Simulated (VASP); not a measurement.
# Cu3Pd2 (P4/mmm) in VASP: single point with PBEsol

Aim: the single point of Cu3Pd2 with PBEsol.

Program: VASP 6.6.1. These are calculated values, not measurements. Logs are shortened: lines on timing, memory, paths and dates and some standing lists are left out, and cuts for length are marked.

### 1 The cell of the first run

It takes space group P4/mmm (No. 123, tetragonal). Conventional cell: a = 2.954 Å, b = 2.954 Å, c = 14.504 Å, α = 90.00°, β = 90.00°, γ = 90.00°. Within 3.2 Å of Cu (site symmetry 4mm) lie 10 Cu at 2.46 to 2.98 Å and 4 Pd at 2.56 Å. Cu (site symmetry 4mm) has 8 Pd at 2.56 to 2.57 Å and 6 Cu at 2.95 to 2.98 Å within 3.4 Å. Cu (site symmetry 4/mmm) has 8 Pd at 2.57 Å and 6 Cu at 2.95 to 2.97 Å within 3.4 Å. Within 3.2 Å of Cu (site symmetry 4/mmm) lie 12 Cu at 2.46 to 2.95 Å and 2 Pd at 2.78 Å. Pd (site symmetry 4mm) has 9 Cu at 2.56 to 2.78 Å and 5 Pd at 2.95 to 2.98 Å within 3.4 Å. Pd (site symmetry 4mm) has 8 Cu at 2.56 to 2.57 Å and 6 Pd at 2.95 to 2.98 Å within 3.4 Å.

### 2 Single point, PBEsol

INCAR reads:

```
SYSTEM = Cu3Pd2
PREC     = Accurate       ! precision mode
ENCUT    = 520            ! plane-wave cutoff, eV
EDIFF    = 1E-7           ! SCF threshold, eV
ISMEAR   = -1             ! smearing method
SIGMA    = 0.1            ! smearing width, eV
LREAL    = .False.        ! projectors in reciprocal space
LASPH    = .True.         ! aspherical terms in the spheres
NELM     = 80             ! most SCF steps
ALGO     = Normal         ! electronic algorithm
ISIF     = 2              ! what is computed and relaxed
LWAVE    = .False.        ! write WAVECAR
LCHARG   = .False.        ! write CHGCAR
GGA      = PS             ! functional
NBANDS   = 64             ! bands
```

KPOINTS reads:

```
Automatic mesh
0
Gamma
  9 9 2
  0 0 0
```

POSCAR reads:

```
Cu3Pd2
1.0
    2.9538959609      0.0000000000      0.0000000000
    0.0000000000      2.9538959609      0.0000000000
    0.0000000000      0.0000000000     14.5043962469
Cu Pd
6 4
Direct
    0.5000000000      0.5000000000      0.0893654666
    0.5000000000      0.5000000000      0.2950135579
    0.5000000000      0.5000000000      0.5000000000
    0.5000000000      0.5000000000      0.7049864421
    0.5000000000      0.5000000000      0.9106345334
    0.0000000000      0.0000000000      0.0000000000
    0.0000000000      0.0000000000      0.1916824967
    0.0000000000      0.0000000000      0.3973479116
    0.0000000000      0.0000000000      0.6026520884
    0.0000000000      0.0000000000      0.8083175033
```

Potentials or basis: VASP PAW PBE potentials, release 64 (Cu, Pd).

Command:

```
> cat potpaw_PBE.64/Cu/POTCAR potpaw_PBE.64/Pd/POTCAR > POTCAR
> mpirun -np 1 vasp_std > vasp.out
```

OUTCAR:

```text
SYSTEM = Cu3Pd2
   PREC = Accurate
   ENCUT = 520
   EDIFF = 1E-7
   ISMEAR = -1
   LREAL = .False.
   LASPH = .True.
   NELM = 80
   ISIF = 2
   GGA = PS

 ion  position               nearest neighbor table
   1  0.500  0.500  0.089-   6 2.46   6 2.46   6 2.46   6 2.46   7 2.56   7 2.56   7 2.56   7 2.56
                             5 2.59
   2  0.500  0.500  0.295-   8 2.56   8 2.56   8 2.56   8 2.56   7 2.57   7 2.57   7 2.57   7 2.57

   3  0.500  0.500  0.500-   8 2.57   9 2.57   8 2.57   9 2.57   8 2.57   9 2.57   8 2.57   9 2.57

   4  0.500  0.500  0.705-   9 2.56   9 2.56   9 2.56   9 2.56  10 2.57  10 2.57  10 2.57  10 2.57

   5  0.500  0.500  0.911-   6 2.46   6 2.46   6 2.46   6 2.46  10 2.56  10 2.56  10 2.56  10 2.56
                             1 2.59
   6  0.000  0.000  0.000-   1 2.46   5 2.46   1 2.46   5 2.46   1 2.46   5 2.46   1 2.46   5 2.46
                             7 2.78  10 2.78
   7  0.000  0.000  0.192-   1 2.56   1 2.56   1 2.56   1 2.56   2 2.57   2 2.57   2 2.57   2 2.57
                             6 2.78   8 2.98
   8  0.000  0.000  0.397-   2 2.56   2 2.56   2 2.56   2 2.56   3 2.57   3 2.57   3 2.57   3 2.57
                             9 2.98   7 2.98
   9  0.000  0.000  0.603-   4 2.56   4 2.56   4 2.56   4 2.56   3 2.57   3 2.57   3 2.57   3 2.57
                             8 2.98  10 2.98
  10  0.000  0.000  0.808-   5 2.56   5 2.56   5 2.56   5 2.56   4 2.57   4 2.57   4 2.57   4 2.57
                             6 2.78   9 2.98

  LATTYP: Found a simple tetragonal cell.
 ALAT       =     2.9538959609
 C/A-ratio  =     4.9102596838

  Lattice vectors:

 A1 = (   2.9538959609,   0.0000000000,   0.0000000000)
 A2 = (   0.0000000000,   2.9538959609,   0.0000000000)
 A3 = (   0.0000000000,   0.0000000000,  14.5043962469)

Analysis of symmetry for initial positions (statically):
=====================================================================
 Subroutine PRICEL returns:
 Original cell was already a primitive cell.

 Routine SETGRP: Setting up the symmetry group for a
 simple tetragonal supercell.

 Subroutine GETGRP returns: Found 16 space group operations
 (whereof 16 operations were pure point group operations)
 out of a pool of 16 trial point group operations.

The static configuration has the point symmetry D_4h.

Analysis of symmetry for dynamics (positions and initial velocities):
=====================================================================
 Subroutine PRICEL returns:
 Original cell was already a primitive cell.

 Routine SETGRP: Setting up the symmetry group for a
 simple tetragonal supercell.

 Subroutine GETGRP returns: Found 16 space group operations
 (whereof 16 operations were pure point group operations)
 out of a pool of 16 trial point group operations.

The dynamic configuration has the point symmetry D_4h.

 Subroutine INISYM returns: Found 16 space group operations
 (whereof 16 operations are pure point group operations),
 and found     1 'primitive' translations

----------------------------------------------------------------------------------------

                                     Primitive cell

  volume of cell :     126.5581

  direct lattice vectors                    reciprocal lattice vectors
     2.953895961  0.000000000  0.000000000     0.338535958  0.000000000  0.000000000
     0.000000000  2.953895961  0.000000000     0.000000000  0.338535958  0.000000000
     0.000000000  0.000000000 14.504396247     0.000000000  0.000000000  0.068944614

  length of vectors
     2.953895961  2.953895961 14.504396247     0.338535958  0.338535958  0.068944614

  position of ions in fractional coordinates (direct lattice)
     0.500000000  0.500000000  0.089365467
     0.500000000  0.500000000  0.295013558
     0.500000000  0.500000000  0.500000000
     0.500000000  0.500000000  0.704986442
     0.500000000  0.500000000  0.910634533
     0.000000000  0.000000000  0.000000000
     0.000000000  0.000000000  0.191682497
     0.000000000  0.000000000  0.397347912
     0.000000000  0.000000000  0.602652088
     0.000000000  0.000000000  0.808317503

  ion indices of the primitive-cell ions
   primitive index   ion index
                 1           1
                 2           2
                 3           3
                 4           4
                 5           5
                 6           6
                 7           7
                 8           8
                 9           9
                10          10

----------------------------------------------------------------------------------------

 KPOINTS: Automatic mesh

Automatic generation of k-mesh.
 Grid dimensions read from file:
 generate k-points for:    9    9    2

 Generating k-lattice:

  Cartesian coordinates                     Fractional coordinates (reciprocal lattice)
     0.037615106  0.000000000  0.000000000     0.111111111  0.000000000  0.000000000
     0.000000000  0.037615106  0.000000000     0.000000000  0.111111111  0.000000000
     0.000000000  0.000000000  0.034472307     0.000000000  0.000000000  0.500000000

  Length of vectors
     0.037615106  0.037615106  0.034472307

  Shift w.r.t. Gamma in fractional coordinates (k-lattice)
     0.000000000  0.000000000  0.000000000

 Subroutine IBZKPT returns following result:
 ===========================================

 Found     30 irreducible k-points:

 Following reciprocal coordinates:
            Coordinates               Weight
  0.000000  0.000000  0.000000      1.000000
  0.111111  0.000000  0.000000      4.000000
  0.222222  0.000000  0.000000      4.000000
  0.333333  0.000000  0.000000      4.000000
  0.444444  0.000000  0.000000      4.000000
  0.111111  0.111111  0.000000      4.000000
[... 16 lines left out ...]
  0.333333  0.111111  0.500000      8.000000
  0.444444  0.111111  0.500000      8.000000
 [... further k-points ...]
   k-points           NKPTS =     30   k-points in BZ     NKDIM =     30   number of bands    NBANDS=     64
   number of dos      NEDOS =    301   number of ions     NIONS =     10
   total plane-waves  NPLWV =  62208
   dimension x,y,z NGX =    24 NGY =   24 NGZ =  108
   dimension x,y,z NGXF=    48 NGYF=   48 NGZF=  216
   ions per type =               6   4
   NGX,Y,Z   is equivalent  to a cutoff of  13.51, 13.51, 12.38 a.u.
   NGXF,Y,Z  is equivalent  to a cutoff of  27.01, 27.01, 24.76 a.u.
 SYSTEM =  Cu3Pd2
   PREC   = accura    normal or accurate (medium, high low for compatibility)
   ISTART =      0    job   : 0-new  1-cont  2-samecut
   ICHARG =      2    charge: 1-file 2-atom 10-const
   ISPIN  =      1    spin polarized calculation?
   LNONCOLLINEAR =      F non collinear calculations
   LSORBIT =      F    spin-orbit coupling
   LASPH  =      T    aspherical Exc in radial PAW
   ENCUT  =  520.0 eV  38.22 Ry    6.18 a.u.   5.49  5.49 26.97*2*pi/ulx,y,z
   NELM   =     80;   NELMIN=  2; NELMDL= -5     # of ELM steps
   EDIFF  = 0.1E-06   stopping-criterion for ELM
   LREAL  =      F    real-space projection
   EDIFFG = 0.1E-05   stopping-criterion for IOM
   NSW    =      0    number of steps for IOM
   IBRION =     -1    ionic relax: 0-MD 1-quasi-New 2-CG
   NFREE  =      0    steps in history (QN), initial steepest desc. (CG)
   ISIF   =      2    stress and relaxation
   ISYM   =      2    0-nonsym 1-usesym 2-fastsym
   POTIM  = 0.5000    time-step for ionic-motion
   TEBEG  =    0.0;   TEEND  =   0.0 temperature during run
   PSTRESS=    0.0 pullay stress
   NELECT =     106.0000    total number of electrons
   NUPDOWN=      -1.0000    fix difference up-down
   EMIN   =  10.00;   EMAX   =-10.00  energy-range for DOS
   EFERMI =   0.00;   METHOD = LEGACY
   ISMEAR =    -1;   SIGMA  =   0.10  broadening in eV -4-tet -1-fermi 0-gaus
   EFERMI_NEDOS =   21; number of points for ismear=-14 and -15
   IALGO  =     38    algorithm
   IMIX   =      4    mixing-type and parameters
     AMIX     =   0.40;   BMIX     =  1.00
     AMIX_MAG =   1.60;   BMIX_MAG =  1.00
  volume/ion in A,a.u.               =      12.66        85.41
  Fermi-wavevector in a.u.,A,eV,Ry     =   1.543169  2.916166 32.400506  2.381370
  Thomas-Fermi vector in A             =   2.648870
   LORBIT       =      0    0 simple, 1 ext, 2 COOP (PROOUT), +10 PAW based schemes
   GGA     = PS    functional components
   LHFCALC =     F    Hartree Fock is set to
   AEXX    =    0.0000 exact exchange contribution
   IVDW    =     0    specifies the selected vdW correction
   LEPSILON=     F    determine dielectric tensor
   LRPA    =     F    only Hartree local field effects (RPA)
 non-spin polarized calculation
  energy-cutoff  :      520.00
  volume of cell :      126.56
 maximum number of plane-waves:      3477
 NGX is ok and might be reduce to    24
   NGX = 11   NGY = 11   NGZ = 53

 number of electron     106.0000075 magnetization

 Free energy of the ion-electron system (eV)
  ---------------------------------------------------
  ext. energy  EPLUGINS =         0.00000000
  ---------------------------------------------------
  free energy    TOTEN  =       -50.75783194 eV

  energy without entropy =      -50.62114176  energy(sigma->0) =      -50.68948685

 E-fermi :   8.5431     XC(G=0): -13.2654

 val. band max:        8.5133671554   @ k =   0.4444   0.0000   0.0000
 cond. band min:       8.5815361425   @ k =   0.3333   0.1111   0.0000
 fundamental gap:      0.0681689870
 Fermi energy:         8.5430667933

 k-point     1 :       0.0000    0.0000    0.0000
  band No.  band energies     occupation
      1      -0.1423      2.00000
      2       0.9034      2.00000
      3       1.1026      2.00000
      4       2.8774      2.00000
      5       2.9539      2.00000
      6       3.7097      2.00000
[... 56 lines left out ...]
     63      18.5156      0.00000
     64      18.5156      0.00000

 k-point     2 :       0.1111    0.0000    0.0000
  band No.  band energies     occupation
      1       0.0835      2.00000
      2       1.1264      2.00000
      3       1.3275      2.00000
      4       3.0023      2.00000
      5       3.0840      2.00000
      6       3.8156      2.00000
[... 1463 lines left out ...]
     63      16.6241      0.00000
     64      17.0903      0.00000

 k-point    24 :       0.4444    0.1111    0.5000
  band No.  band energies     occupation
      1       2.9308      2.00000
      2       3.2341      2.00000
      3       3.4681      2.00000
      4       3.6348      2.00000
      5       3.6848      2.00000
      6       3.8202      2.00000
[... 56 lines left out ...]
     63      16.6962      0.00000
     64      16.7721      0.00000

 [... further k-points ...]
[... 5 lines left out ...]
  --------------------------------------------------------------------------------------
  -------------------------------------------------------------------------------------
  Total        0.3373043      0.3373043     -0.0348963      0.0000000     -0.0000000     -0.0000000
  in kB        4.2701427      4.2701427     -0.4417738      0.0000000     -0.0000000     -0.0000000
  external PRESSURE =       2.6995039 kB  Pullay stress =       0.0000000 kB

 VOLUME and BASIS-vectors are now :
 -----------------------------------------------------------------------------
  energy-cutoff  :      520.00
  volume of cell :      126.56
      direct lattice vectors                 reciprocal lattice vectors
     2.953895961  0.000000000  0.000000000     0.338535958  0.000000000  0.000000000
     0.000000000  2.953895961  0.000000000     0.000000000  0.338535958  0.000000000
     0.000000000  0.000000000 14.504396247     0.000000000  0.000000000  0.068944614

 POSITION                                       TOTAL-FORCE (eV/Angst)
 -----------------------------------------------------------------------------------
      1.47695      1.47695      1.29619        -0.000000      0.000000      0.027298
      1.47695      1.47695      4.27899         0.000000      0.000000     -0.000996
      1.47695      1.47695      7.25220         0.000000     -0.000000     -0.000000
      1.47695      1.47695     10.22540         0.000000      0.000000      0.000996
      1.47695      1.47695     13.20820        -0.000000      0.000000     -0.027298
      0.00000      0.00000      0.00000         0.000000     -0.000000     -0.000000
      0.00000      0.00000      2.78024         0.000000     -0.000000     -0.000292
      0.00000      0.00000      5.76329         0.000000     -0.000000     -0.000445
      0.00000      0.00000      8.74110         0.000000     -0.000000      0.000445
      0.00000      0.00000     11.72416         0.000000     -0.000000      0.000292
 -----------------------------------------------------------------------------------
    total drift:                                0.000000     -0.000000      0.000000

  FREE ENERGIE OF THE ION-ELECTRON SYSTEM (eV)
  ---------------------------------------------------
  free  energy   TOTEN  =       -50.7578319382 eV

  energy  without entropy=      -50.6211417637  energy(sigma->0) =      -50.68948685
```

Run time: 14 min. Hardware: 1 thread of Oxide Virtual Turin-like, shared host; peak memory 0.31 GiB.

What came out:

```yaml
Free_energy: -50.7578 eV
Pressure: 0.3 GPa
Largest_force: 0.027 eV/Å
Band_gap_on_the_k_mesh: zero (band 53 reaches 10.69 eV, above the bottom of band 54 at 8.09 eV)
```

Forces on the atoms (eV/Å):
```
Cu   0.000  0.000  0.027
Cu   0.000  0.000 -0.001
Cu   0.000  0.000  0.000
Cu   0.000  0.000  0.001
Cu   0.000  0.000 -0.027
Cu   0.000  0.000  0.000
Pd   0.000  0.000  0.000
Pd   0.000  0.000  0.000
Pd   0.000  0.000  0.000
Pd   0.000  0.000  0.000
```

Stress tensor (GPa, compression positive):
```
 0.43  0.00  0.00
 0.00  0.43  0.00
 0.00  0.00 -0.04
```

Caveat: the PAW data sets were made with another functional, which shifts forces and pressure a little.
